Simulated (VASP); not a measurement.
# La3Ag (Pm-3m) in VASP: a series of runs

Runs on La3Ag. Level: PBEsol+D3(BJ). Tasks: single point.

Everything below comes from runs of VASP 6.6.1. Logs are shortened: lines on timing, memory, paths and dates and some standing lists are left out, and cuts for length are marked.

### Step 1. The cell of the first run

It takes space group Pm-3m (No. 221, cubic). Conventional cell: a = 5.064 Å, b = 5.064 Å, c = 5.064 Å, α = 90.00°, β = 90.00°, γ = 90.00°. La (site symmetry 4/mmm) has 8 La at 3.58 Å and 4 Ag at 3.58 Å within 4.7 Å. Within 4.7 Å of Ag (site symmetry m-3m) lie 12 La at 3.58 Å.

### Step 2. Single point, PBEsol+D3(BJ)

INCAR

```
SYSTEM = La3Ag
PREC     = Accurate       ! precision mode
ENCUT    = 520            ! plane-wave cutoff, eV
EDIFF    = 1E-7           ! SCF threshold, eV
ISMEAR   = 0              ! smearing method
SIGMA    = 0.05           ! smearing width, eV
LREAL    = .FALSE.        ! projectors in reciprocal space
LASPH    = .TRUE.         ! aspherical terms in the spheres
NELM     = 100            ! most SCF steps
ALGO     = Normal         ! electronic algorithm
ISIF     = 2              ! what is computed and relaxed
LWAVE    = .FALSE.        ! write WAVECAR
LCHARG   = .FALSE.        ! write CHGCAR
GGA      = PS             ! functional
IVDW     = 12             ! dispersion correction
NBANDS   = 30             ! bands
```

KPOINTS

```
regular mesh
0
G
  5 5 5
  0 0 0
```

POSCAR

```
La3Ag
1.0
    5.0637289661      0.0000000000      0.0000000000
    0.0000000000      5.0637289661      0.0000000000
    0.0000000000      0.0000000000      5.0637289661
La Ag
3 1
Direct
    0.0000000000      0.5000000000      0.5000000000
    0.5000000000      0.0000000000      0.5000000000
    0.5000000000      0.5000000000      0.0000000000
    0.0000000000      0.0000000000      0.0000000000
```

Potentials or basis: VASP PAW PBE potentials, release 64 (La, Ag).

Launch:

```bash
> cat potpaw_PBE.64/La/POTCAR potpaw_PBE.64/Ag/POTCAR > POTCAR
> mpirun -np 1 vasp_std > vasp.out
```

OUTCAR:

```text
SYSTEM = La3Ag
   PREC = Accurate
   ENCUT = 520
   EDIFF = 1E-7
   ISMEAR = 0
   LREAL = .FALSE.
   LASPH = .TRUE.
   NELM = 100
   ISIF = 2
   GGA = PS
   IVDW = 12
 IVDW          = 12

 ion  position               nearest neighbor table
   1  0.000  0.500  0.500-   2 3.58   3 3.58   4 3.58   3 3.58   4 3.58   2 3.58   4 3.58   4 3.58
                             2 3.58   3 3.58   3 3.58   2 3.58
   2  0.500  0.000  0.500-   1 3.58   3 3.58   4 3.58   3 3.58   4 3.58   1 3.58   3 3.58   3 3.58
                             1 3.58   4 3.58   4 3.58   1 3.58
   3  0.500  0.500  0.000-   1 3.58   2 3.58   4 3.58   1 3.58   2 3.58   2 3.58   4 3.58   2 3.58
                             1 3.58   4 3.58   1 3.58   4 3.58
   4  0.000  0.000  0.000-   1 3.58   2 3.58   3 3.58   1 3.58   2 3.58   1 3.58   3 3.58   1 3.58
                             2 3.58   3 3.58   2 3.58   3 3.58

  LATTYP: Found a simple cubic cell.
 ALAT       =     5.0637289661

  Lattice vectors:

 A1 = (   5.0637289661,   0.0000000000,   0.0000000000)
 A2 = (   0.0000000000,   5.0637289661,   0.0000000000)
 A3 = (   0.0000000000,   0.0000000000,   5.0637289661)

Analysis of symmetry for initial positions (statically):
=====================================================================
 Subroutine PRICEL returns:
 Original cell was already a primitive cell.

 Routine SETGRP: Setting up the symmetry group for a
 simple cubic supercell.

 Subroutine GETGRP returns: Found 48 space group operations
 (whereof 48 operations were pure point group operations)
 out of a pool of 48 trial point group operations.

The static configuration has the point symmetry O_h .

Analysis of symmetry for dynamics (positions and initial velocities):
=====================================================================
 Subroutine PRICEL returns:
 Original cell was already a primitive cell.

 Routine SETGRP: Setting up the symmetry group for a
 simple cubic supercell.

 Subroutine GETGRP returns: Found 48 space group operations
 (whereof 48 operations were pure point group operations)
 out of a pool of 48 trial point group operations.

The dynamic configuration has the point symmetry O_h .

 Subroutine INISYM returns: Found 48 space group operations
 (whereof 48 operations are pure point group operations),
 and found     1 'primitive' translations

----------------------------------------------------------------------------------------

                                     Primitive cell

  volume of cell :     129.8409

  direct lattice vectors                    reciprocal lattice vectors
     5.063728966  0.000000000  0.000000000     0.197482923  0.000000000  0.000000000
     0.000000000  5.063728966  0.000000000     0.000000000  0.197482923  0.000000000
     0.000000000  0.000000000  5.063728966     0.000000000  0.000000000  0.197482923

  length of vectors
     5.063728966  5.063728966  5.063728966     0.197482923  0.197482923  0.197482923

  position of ions in fractional coordinates (direct lattice)
     0.000000000  0.500000000  0.500000000
     0.500000000  0.000000000  0.500000000
     0.500000000  0.500000000  0.000000000
     0.000000000  0.000000000  0.000000000

  ion indices of the primitive-cell ions
   primitive index   ion index
                 1           1
                 2           2
                 3           3
                 4           4

----------------------------------------------------------------------------------------

 KPOINTS: regular mesh

Automatic generation of k-mesh.
 Grid dimensions read from file:
 generate k-points for:    5    5    5

 Generating k-lattice:

  Cartesian coordinates                     Fractional coordinates (reciprocal lattice)
     0.039496585  0.000000000  0.000000000     0.200000000  0.000000000  0.000000000
     0.000000000  0.039496585  0.000000000     0.000000000  0.200000000  0.000000000
     0.000000000  0.000000000  0.039496585     0.000000000  0.000000000  0.200000000

  Length of vectors
     0.039496585  0.039496585  0.039496585

  Shift w.r.t. Gamma in fractional coordinates (k-lattice)
     0.000000000  0.000000000  0.000000000

 Subroutine IBZKPT returns following result:
 ===========================================

 Found     10 irreducible k-points:

 Following reciprocal coordinates:
            Coordinates               Weight
  0.000000  0.000000  0.000000      1.000000
  0.200000  0.000000  0.000000      6.000000
  0.400000  0.000000  0.000000      6.000000
  0.200000  0.200000  0.000000     12.000000
  0.400000  0.200000  0.000000     24.000000
  0.400000  0.400000  0.000000     12.000000
  0.200000  0.200000  0.200000      8.000000
  0.400000  0.200000  0.200000     24.000000
  0.400000  0.400000  0.200000     24.000000
  0.400000  0.400000  0.400000      8.000000
   k-points           NKPTS =     10   k-points in BZ     NKDIM =     10   number of bands    NBANDS=     30
   number of dos      NEDOS =    301   number of ions     NIONS =      4
   total plane-waves  NPLWV =  64000
   dimension x,y,z NGX =    40 NGY =   40 NGZ =   40
   dimension x,y,z NGXF=    80 NGYF=   80 NGZF=   80
   ions per type =               3   1
   NGX,Y,Z   is equivalent  to a cutoff of  13.13, 13.13, 13.13 a.u.
   NGXF,Y,Z  is equivalent  to a cutoff of  26.26, 26.26, 26.26 a.u.
 SYSTEM =  La3Ag
   PREC   = accura    normal or accurate (medium, high low for compatibility)
   ISTART =      0    job   : 0-new  1-cont  2-samecut
   ICHARG =      2    charge: 1-file 2-atom 10-const
   ISPIN  =      1    spin polarized calculation?
   LNONCOLLINEAR =      F non collinear calculations
   LSORBIT =      F    spin-orbit coupling
   LASPH  =      T    aspherical Exc in radial PAW
   ENCUT  =  520.0 eV  38.22 Ry    6.18 a.u.   9.42  9.42  9.42*2*pi/ulx,y,z
   NELM   =    100;   NELMIN=  2; NELMDL= -5     # of ELM steps
   EDIFF  = 0.1E-06   stopping-criterion for ELM
   LREAL  =      F    real-space projection
   EDIFFG = 0.1E-05   stopping-criterion for IOM
   NSW    =      0    number of steps for IOM
   IBRION =     -1    ionic relax: 0-MD 1-quasi-New 2-CG
   NFREE  =      0    steps in history (QN), initial steepest desc. (CG)
   ISIF   =      2    stress and relaxation
   ISYM   =      2    0-nonsym 1-usesym 2-fastsym
   POTIM  = 0.5000    time-step for ionic-motion
   TEBEG  =    0.0;   TEEND  =   0.0 temperature during run
   PSTRESS=    0.0 pullay stress
   NELECT =      44.0000    total number of electrons
   NUPDOWN=      -1.0000    fix difference up-down
   EMIN   =  10.00;   EMAX   =-10.00  energy-range for DOS
   EFERMI =   0.00;   METHOD = LEGACY
   ISMEAR =     0;   SIGMA  =   0.05  broadening in eV -4-tet -1-fermi 0-gaus
   EFERMI_NEDOS =   21; number of points for ismear=-14 and -15
   IALGO  =     38    algorithm
   IMIX   =      4    mixing-type and parameters
     AMIX     =   0.40;   BMIX     =  1.00
     AMIX_MAG =   1.60;   BMIX_MAG =  1.00
  volume/ion in A,a.u.               =      32.46       219.05
  Fermi-wavevector in a.u.,A,eV,Ry     =   1.141358  2.156854 17.724288  1.302698
  Thomas-Fermi vector in A             =   2.278058
   LORBIT       =      0    0 simple, 1 ext, 2 COOP (PROOUT), +10 PAW based schemes
   GGA     = PS    functional components
   LHFCALC =     F    Hartree Fock is set to
   AEXX    =    0.0000 exact exchange contribution
   IVDW    =    12    specifies the selected vdW correction
   LEPSILON=     F    determine dielectric tensor
   LRPA    =     F    only Hartree local field effects (RPA)
 non-spin polarized calculation
 Gauss-broadening in eV      SIGMA  =   0.05
  energy-cutoff  :      520.00
  volume of cell :      129.84
 maximum number of plane-waves:      3523
 NGX is ok and might be reduce to    40
   NGX = 19   NGY = 19   NGZ = 19

 number of electron      43.9999990 magnetization

 Free energy of the ion-electron system (eV)
  ---------------------------------------------------
  ext. energy  EPLUGINS =         0.00000000
  ---------------------------------------------------
  free energy    TOTEN  =       -19.20244157 eV

  energy without entropy =      -19.19598299  energy(sigma->0) =      -19.19921228

 E-fermi :   7.5444     XC(G=0):  -9.9992

 val. band max:        7.5145401806   @ k =   0.4000   0.2000   0.0000
 cond. band min:       7.6122525148   @ k =   0.2000   0.0000   0.0000
 fundamental gap:      0.0977123342
 Fermi energy:         7.5443698944

 k-point     1 :       0.0000    0.0000    0.0000
  band No.  band energies     occupation
      1     -25.3283      2.00000
      2     -25.0063      2.00000
      3     -25.0063      2.00000
      4      -9.5351      2.00000
      5      -9.5351      2.00000
      6      -9.5351      2.00000
[... 22 lines left out ...]
     29       9.3909      0.00000
     30       9.3931      0.00000

 k-point     2 :       0.2000    0.0000    0.0000
  band No.  band energies     occupation
      1     -25.3019      2.00000
      2     -25.0339      2.00000
      3     -25.0059      2.00000
      4      -9.4710      2.00000
      5      -9.4710      2.00000
      6      -9.4351      2.00000
[... 22 lines left out ...]
     29       9.2655      0.00000
     30       9.3916      0.00000

 k-point     3 :       0.4000    0.0000    0.0000
  band No.  band energies     occupation
      1     -25.2401      2.00000
      2     -25.0976      2.00000
      3     -25.0051      2.00000
      4      -9.3351      2.00000
      5      -9.3351      2.00000
      6      -9.1546      2.00000
[... 22 lines left out ...]
     29       9.0249      0.00000
     30       9.2859      0.00000

 k-point     4 :       0.2000    0.2000    0.0000
  band No.  band energies     occupation
      1     -25.2774      2.00000
      2     -25.0438      2.00000
      3     -25.0207      2.00000
      4      -9.5223      2.00000
      5      -9.4043      2.00000
      6      -9.2535      2.00000
[... 22 lines left out ...]
     29       9.2636      0.00000
     30       9.2702      0.00000

 k-point     5 :       0.4000    0.2000    0.0000
  band No.  band energies     occupation
      1     -25.2191      2.00000
      2     -25.0976      2.00000
      3     -25.0256      2.00000
      4      -9.4340      2.00000
      5      -9.2584      2.00000
      6      -9.1457      2.00000
[... 22 lines left out ...]
     29       9.1894      0.00000
     30       9.2756      0.00000

 k-point     6 :       0.4000    0.4000    0.0000
  band No.  band energies     occupation
      1     -25.1668      2.00000
      2     -25.1034      2.00000
      3     -25.0713      2.00000
      4      -9.4864      2.00000
      5      -9.3583      2.00000
      6      -9.0682      2.00000
[... 22 lines left out ...]
     29       9.2531      0.00000
     30       9.2833      0.00000

 k-point     7 :       0.2000    0.2000    0.2000
  band No.  band energies     occupation
      1     -25.2551      2.00000
      2     -25.0433      2.00000
      3     -25.0433      2.00000
      4      -9.6154      2.00000
      5      -9.2234      2.00000
      6      -9.2234      2.00000
[... 22 lines left out ...]
     29       9.2552      0.00000
     30       9.2666      0.00000

 k-point     8 :       0.4000    0.2000    0.2000
  band No.  band energies     occupation
      1     -25.2014      2.00000
      2     -25.0974      2.00000
      3     -25.0425      2.00000
      4      -9.6022      2.00000
      5      -9.1957      2.00000
      6      -9.1615      2.00000
[... 22 lines left out ...]
     29       9.2660      0.00000
     30       9.2769      0.00000

 k-point     9 :       0.4000    0.4000    0.2000
  band No.  band energies     occupation
      1     -25.1572      2.00000
      2     -25.1028      2.00000
      3     -25.0796      2.00000
      4      -9.7120      2.00000
      5      -9.3706      2.00000
      6      -9.1690      2.00000
[... 22 lines left out ...]
     29       9.2402      0.00000
     30       9.3009      0.00000

 k-point    10 :       0.4000    0.4000    0.4000
  band No.  band energies     occupation
      1     -25.1330      2.00000
      2     -25.1018      2.00000
      3     -25.1018      2.00000
      4      -9.9238      2.00000
      5      -9.3724      2.00000
      6      -9.3595      2.00000
[... 22 lines left out ...]
     29       9.1159      0.00000
     30       9.3330      0.00000

------------------------ aborting loop because EDIFF is reached ----------------------------------------

 Edisp (eV)   -1.98227

 E8    (eV) :    -1.5019

  FORCE on cell =-STRESS in cart. coord.  units (eV):
  Direction    XX          YY          ZZ          XY          YZ          ZX
  --------------------------------------------------------------------------------------
  -------------------------------------------------------------------------------------
  Total      -4.98525    -4.98525    -4.98525    -0.00000    -0.00000     0.00000
  in kB     -61.51577   -61.51577   -61.51577    -0.00000    -0.00000     0.00000
  external pressure =      -61.52 kB  Pullay stress =        0.00 kB

 VOLUME and BASIS-vectors are now :
 -----------------------------------------------------------------------------
  energy-cutoff  :      520.00
  volume of cell :      129.84
      direct lattice vectors                 reciprocal lattice vectors
     5.063728966  0.000000000  0.000000000     0.197482923  0.000000000  0.000000000
     0.000000000  5.063728966  0.000000000     0.000000000  0.197482923  0.000000000
     0.000000000  0.000000000  5.063728966     0.000000000  0.000000000  0.197482923

 POSITION                                       TOTAL-FORCE (eV/Angst)
 -----------------------------------------------------------------------------------
      0.00000      2.53186      2.53186         0.000000      0.000000      0.000000
      2.53186      0.00000      2.53186         0.000000      0.000000      0.000000
      2.53186      2.53186      0.00000         0.000000      0.000000      0.000000
      0.00000      0.00000      0.00000         0.000000      0.000000      0.000000
 -----------------------------------------------------------------------------------
    total drift:                                0.000000     -0.000000     -0.000000

  FREE ENERGIE OF THE ION-ELECTRON SYSTEM (eV)
  ---------------------------------------------------
  free  energy   TOTEN  =       -21.1847094269 eV

  energy  without entropy=      -21.1782508468  energy(sigma->0) =      -21.18148014
```

Wall time 2.6 min (1 thread of Intel Xeon 8259CL, shared host); peak memory 0.27 GiB.

Results:

```
Free energy                : -21.1847 eV
Pressure                   : -6.2 GPa
Band gap on the k mesh     : zero (bands 22 and 23 overlap by 0.90 eV)
Dispersion energy per atom : -0.496 eV
```

Levels at points of the mesh, in eV from the Fermi level:
```tsv
k point	band 19	band 20	band 21	band 22	band 23	band 24	band 25	band 26
(0.00, 0.00, 0.00)	-2.58	-0.56	-0.56	-0.56	-0.23	-0.23	1.48	1.55
```

Caveat: three body term missing; the cell stands under tension; the PAW data sets were made with another functional, which shifts forces and pressure a little; spin-orbit coupling is left out, which moves the levels of the heavy elements.

[end of part 1 of 2]

The gap in the log of VASP goes by the Fermi energy; the results here count the filled bands.